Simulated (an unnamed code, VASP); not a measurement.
# CO2 in two plane-wave programs, part 2 of 2

One calculation is typed for both programs; each brings its own data sets. How far apart do they land? Of the first pair: The structure shown is the start of the unnamed-code relaxation below; VASP solves that cell, so the two are compared at the walk's first step.

VASP 6.6.1 and the unnamed code.

So far. Step 3 (VASP: single point, RPBE, start cell, pair 1): The run ends at a pressure of 4.96 GPa, with forces up to 0.27 eV/Å.

### 6. VASP: single point, RPBE, cell relaxed in part, pair 2

Level of this step: RPBE; plane waves and PAW (C, O) (VASP).

The same cell, functional and mesh now go to VASP, with its own data sets.

Contents of INCAR:

```
SYSTEM = CO2
PREC = Accurate
ENCUT = 600
EDIFF = 1E-06
NELM = 120
ISMEAR = 0
SIGMA = 0.01
LREAL = .FALSE.
ALGO = Normal
GGA = RP
NBANDS = 22
LORBIT = 11
LWAVE = .FALSE.
LCHARG = .FALSE.
ISIF = 2
LASPH = .TRUE.
GGA_COMPAT = .FALSE.
EFERMI = MIDGAP
KPAR = 2
```

Contents of POSCAR:

```
CO2
1.0
   -1.9932507626      1.9932507626      3.0056462985
    1.9932507626     -1.9932507626      3.0056462985
    1.9932507626      1.9932507626     -3.0056462985
C O
2 4
Direct
    0.7500000000      0.2500000000      0.5000000000
    0.0000000000      0.0000000000      0.0000000000
    0.7112561045      0.1250000000      0.0862561045
    0.0387438955      0.6250000000      0.9137438955
    0.3750000000      0.2887438955      0.4137438955
    0.8750000000      0.9612561045      0.5862561045
```

Contents of KPOINTS:

```
Automatic mesh
0
Gamma
8 8 8
0 0 0
```

Potentials, in the order of the species: C and O (PBE family, release 64).

Started as:

```bash
> mpirun -np 2 vasp_std
```

Numbers of over 12 decimals in the logs are rounded to 6 here.

The log of the run:

```text
[banner, memory and clock lines left out]
running    2 mpi-ranks, on    1 nodes
[...]
[... a notice as in an earlier step ...]

 LDA part: xc-table for (Slater+PW92), standard interpolation
 POSCAR, INCAR and KPOINTS ok, starting setup
[...]
entering main loop
       N       E                     dE             d eps       ncg     rms          rms(c)
DAV:   1     0.189346258618E+03    0.18935E+03   -0.20495E+04  2596   0.162E+03
DAV:   2    -0.353046926804E+02   -0.22465E+03   -0.21769E+03  3508   0.339E+02
DAV:   3    -0.438117519431E+02   -0.85071E+01   -0.84667E+01  3298   0.676E+01
DAV:   4    -0.438933520504E+02   -0.81600E-01   -0.81509E-01  3202   0.742E+00
[...]
DAV:  11    -0.409888741824E+02    0.32343E-06   -0.32742E-04  3244   0.143E-01    0.196E-02
DAV:  12    -0.409888964986E+02   -0.22316E-04   -0.40488E-05  3088   0.536E-02    0.586E-03
DAV:  13    -0.409888970736E+02   -0.57500E-06   -0.36099E-06  2982   0.149E-02
   1 F= -.40988897E+02 E0= -.40988897E+02  d E =0.000000E+00
```

From OUTCAR (step 6):

```text
  Total        0.8169336      0.8169336      0.7639276      0.0000000      0.0000000      0.0000000
  in kB       27.4015783     27.4015783     25.6236513      0.0000000      0.0000000      0.0000000
  external PRESSURE =      26.8089359 kB  Pullay stress =       0.0000000 kB

 POSITION                                       TOTAL-FORCE (eV/Angst)
 -----------------------------------------------------------------------------------
     -0.00000      1.99325      1.50282         0.000000     -0.000000      0.000000
      0.00000      0.00000      0.00000         0.000000      0.000000     -0.000000
     -0.99663      1.34049      2.25423         0.000000     -0.065680     -0.000000
      2.98988      0.65277     -0.75141         0.000000      0.065680      0.000000
      0.65277      0.99663      0.75141         0.065680      0.000000      0.000000
      1.34049      0.99663      3.75706        -0.065680      0.000000     -0.000000
 -----------------------------------------------------------------------------------
    total drift:                                0.000001      0.000001      0.000002

  FREE ENERGIE OF THE ION-ELECTRON SYSTEM (eV)
  ---------------------------------------------------
  free  energy   TOTEN  =       -40.9888970736 eV

  energy  without entropy=      -40.9888970736  energy(sigma->0) =      -40.98889707

[... 1 part as in an earlier step ...]

[... 2 further parts left out ...]
[key lines of the parts left out:]
E-fermi :   5.9453
```

The run ends at a pressure of 2.68 GPa, with forces up to 0.066 eV/Å.

### 7. Differences

What differs besides the data sets and the points named for the pairs above, as far as they apply: the cutoff is 420 eV in the unnamed code and 600 eV in VASP; the unnamed code's pressure holds a Pulay correction, VASP's none. Total energies have different zeros and are not compared.

Compared:

| quantity | unnamed code | VASP | difference |
| --- | --- | --- | --- |
| pressure (GPa) | 2.05 | 2.68 | -0.63 |
| gap on the k mesh (eV) | 7.768 | 7.709 | +0.059 |

Forces (eV/Å; atoms numbered as in POSCAR):

| atom | unnamed code x, y, z | VASP x, y, z |
| --- | --- | --- |
| C1 | 0.000, 0.000, 0.000 | 0.000, 0.000, 0.000 |
| C2 | 0.000, 0.000, 0.000 | 0.000, 0.000, 0.000 |
| O3 | 0.000, 0.000, 0.000 | 0.000, -0.066, 0.000 |
| O4 | 0.000, 0.000, 0.000 | 0.000, 0.066, 0.000 |
| O5 | 0.000, 0.000, 0.000 | 0.066, 0.000, 0.000 |
| O6 | 0.000, 0.000, 0.000 | -0.066, 0.000, 0.000 |

The forces differ by 31 meV/Å r.m.s., where the r.m.s. force is 0.000 eV/Å in the unnamed code and 0.031 eV/Å in VASP: the atoms lie near their places of rest in the unnamed code, so a percentage would say little (all taken over all components). A gap on the mesh is an upper bound, since the band edges may lie between its points.

### 8. The unnamed code: relaxation, RPBE

The two programs are compared at the cell with which this relaxation starts, whose forces are those of its first step. The cell compared in this pair holds 49.22 Å³, against 47.77 Å³ for the pair before.

The structure compared here is the start of the unnamed-code relaxation; VASP solves that cell, so the two are compared at the walk's first step.

Contents of input.yaml:

```yaml
crystal:
  lattice:
    - [-2.016250773, 2.016250773, 3.0269306277]
    - [2.016250773, -2.016250773, 3.0269306277]
    - [2.016250773, 2.016250773, -3.0269306277]
  atoms:
    - { symbol: C, position: [0.75, 0.25, 0.5] }
    - { symbol: C, position: [0.0, 0.0, 0.0] }
    - { symbol: O, position: [0.7137375924, 0.125, 0.0887375924] }
    - { symbol: O, position: [0.0362624076, 0.625, 0.9112624076] }
    - { symbol: O, position: [0.375, 0.2862624076, 0.4112624076] }
    - { symbol: O, position: [0.875, 0.9637375924, 0.5887375924] }
kpoints:
  mp_grid: { grid: [8, 8, 8] }
hamiltonian:
  xc: rpbe
scf:
  occupations: { method: fixed }
output:
  forces: true
  stress: true
  eigenvalues: true
relax:
  adjacent_minimum: "off"
  f_tol: 0.001
  max_steps: 60
  cell: { stress_tol: 0.01, fix: [volume] }
```

Started as:

```bash
> dft run input.yaml --threads 8 --pin off --max-ram 14336MiB --backend cpu --events-out ev --progress --plain --runs-dir out
```

The log of the run:

```text
[...]
Crystal: 6 atoms, lattice volume = 49.221 Å³
Basis set: ecut = 420 eV, 943 PW (Γ), exchange–correlation on 60×60×60 points (8 copies of the dense FFT grid, shifted against one another)
Bands: 22, of which v1, the nominal top of the filled ones, is band 16 counted from 1 (15 counted from 0)
Symmetry: 8 space group operations
[...]
k-points: 59 of 512 (time reversal used)
[...]
cell:  # Å, volume = 49.2211 Å³
    - [-2.019170, 2.019170, 3.018185]
    - [2.019170, -2.019170, 3.018185]
    - [2.019170, 2.019170, -3.018185]
  atoms:
    - { symbol: C, position: [0.750000, 0.250000, 0.500000] }
    - { symbol: C, position: [0, 0, 0] }
    - { symbol: O, position: [0.716188, 0.125, 0.091188] }
    - { symbol: O, position: [0.033812, 0.625000, 0.908812] }
    - { symbol: O, position: [0.375, 0.283812, 0.408812] }
    - { symbol: O, position: [0.875, 0.966188, 0.591188] }
[key lines of the parts left out:]
SCF converged after 5 iterations
Free energy (F): -2776.349619 eV
Fermi energy:    4.518687 eV
P = ⅓ Tr σ = -1.9109 GPa (-19.109 kbar)
```

It took 5.5 s on 8 threads of Intel Xeon Platinum 8488C (Sapphire Rapids), shared host; peak memory 0.54 GiB.

### 9. VASP: single point, RPBE, start cell, pair 3

The same cell, functional and mesh now go to VASP, with its own data sets.

INCAR: that of step 6 with these lines changed.

```diff
@@ -2,3 +2,3 @@
 PREC = Accurate
-ENCUT = 600
+ENCUT = 520
 EDIFF = 1E-06
```

Contents of POSCAR:

```
CO2
1.0
   -2.0162510000      2.0162510000      3.0269310000
    2.0162510000     -2.0162510000      3.0269310000
    2.0162510000      2.0162510000     -3.0269310000
C O
2 4
Direct
    0.7499999174      0.2499999174      0.5000000000
    0.0000000000      0.0000000000      0.0000000000
    0.7137375464      0.1250000827      0.0887377117
    0.0362623710      0.6249998347      0.9112622883
    0.3749999173      0.2862624536      0.4112622883
    0.8749997521      0.9637374638      0.5887374637
```

KPOINTS is that of step 6.

Started as:

```bash
> mpirun -np 2 vasp_std
```

The log of the run:

```text
[... set-up lines as in an earlier step ...]
 entering main loop
       N       E                     dE             d eps       ncg     rms          rms(c)
DAV:   1     0.172005313031E+03    0.17201E+03   -0.18756E+04  2596   0.143E+03
DAV:   2    -0.359903046497E+02   -0.20800E+03   -0.20136E+03  3460   0.321E+02
DAV:   3    -0.438000356109E+02   -0.78097E+01   -0.77691E+01  3304   0.640E+01
DAV:   4    -0.438803794588E+02   -0.80344E-01   -0.80243E-01  3166   0.719E+00
[...]
DAV:  11    -0.409722524338E+02    0.43130E-06   -0.34144E-04  3262   0.145E-01    0.203E-02
DAV:  12    -0.409722755872E+02   -0.23153E-04   -0.40779E-05  3100   0.532E-02    0.580E-03
DAV:  13    -0.409722762228E+02   -0.63559E-06   -0.38166E-06  3052   0.152E-02
   1 F= -.40972276E+02 E0= -.40972276E+02  d E =0.000000E+00
```

OUTCAR, selected parts (step 9):

```text
  Total       -0.7183105     -0.7183105     -0.7027051      0.0000000      0.0000000      0.0000000
  in kB      -23.3814298    -23.3814298    -22.8734658      0.0000000      0.0000000      0.0000000
  external PRESSURE =     -23.2121085 kB  Pullay stress =       0.0000000 kB

 POSITION                                       TOTAL-FORCE (eV/Angst)
 -----------------------------------------------------------------------------------
     -0.00000      2.01625      1.51346        -0.000000     -0.000000      0.000000
      0.00000      0.00000      0.00000        -0.000000      0.000000     -0.000000
     -1.00812      1.36596      2.27020        -0.000000      0.120547      0.000000
      3.02438      0.65029     -0.75673        -0.000000     -0.120547     -0.000000
      0.65029      1.00812      0.75673        -0.120547      0.000000     -0.000000
      1.36596      1.00812      3.78366         0.120547      0.000000      0.000000
 -----------------------------------------------------------------------------------
    total drift:                                0.000003      0.001328      0.001081

  FREE ENERGIE OF THE ION-ELECTRON SYSTEM (eV)
  ---------------------------------------------------
  free  energy   TOTEN  =       -40.9722762228 eV

  energy  without entropy=      -40.9722762228  energy(sigma->0) =      -40.97227622

[... 1 part as in an earlier step ...]

[... 2 further parts left out ...]
[key lines of the parts left out:]
E-fermi :   5.5864
```

The run ends at a pressure of -2.32 GPa, with forces up to 0.12 eV/Å.

### 10. Side by side

Forces (eV/Å; atoms numbered as in POSCAR):

| atom | unnamed code x, y, z | VASP x, y, z |
| --- | --- | --- |
| C1 | 0.000, 0.000, 0.000 | 0.000, 0.000, 0.000 |
| C2 | 0.000, 0.000, 0.000 | 0.000, 0.000, 0.000 |
| O3 | 0.000, 0.187, 0.000 | 0.000, 0.121, 0.000 |
| O4 | 0.000, -0.187, 0.000 | 0.000, -0.121, 0.000 |
| O5 | -0.187, 0.000, 0.000 | -0.121, 0.000, 0.000 |
| O6 | 0.187, 0.000, 0.000 | 0.121, 0.000, 0.000 |

The forces differ by 31 meV/Å r.m.s., which is 54.9 % of the r.m.s. force of 0.057 eV/Å (both taken over all components).

### 11. Summary of results

```yaml
r_m_s_force_difference_single_point_rpbe_start_cell_pair_1: 31 meV/Å
r_m_s_force_difference_single_point_rpbe_cell_relaxed_in_part_pair_2: 31 meV/Å
difference_in_pressure_single_point_rpbe_cell_relaxed_in_part_pair_2: -0.63 GPa
difference_in_gap_on_the_k_mesh_single_point_rpbe_cell_relaxed_in_part_pair_2: 0.059 eV
r_m_s_force_difference_single_point_rpbe_start_cell_pair_3: 31 meV/Å
```

What this shows: The r.m.s. force difference is 31 meV/Å (single point, RPBE, start cell, pair 1), beyond the 12 meV/Å picked in this series as the mark of a large difference. What causes the difference of the single point, RPBE, start cell, pair 1 pair stays open here. What causes the difference of the single point, RPBE, cell relaxed in part, pair 2 pair stays open here. What causes the difference of the single point, RPBE, start cell, pair 3 pair stays open here. 2 further pairs of this series are not shown here. How closely two codes agree says nothing of how well the functional describes the real material.

[Lines on the potential files, build, host, timing and source positions are cut from VASP's logs without a mark.]

[Logs are printed without paths, hosts, clocks, repeated set-up lines and the standing remarks that a program may print on its own settings, such as how far it seeks lower states.]

[Hosts, paths, dates, database ids (printed as entryN), source tags and the programs' standing remarks are cut or masked in the printed files.]

[VASP runs that did not converge can be left out without a line of their own.]
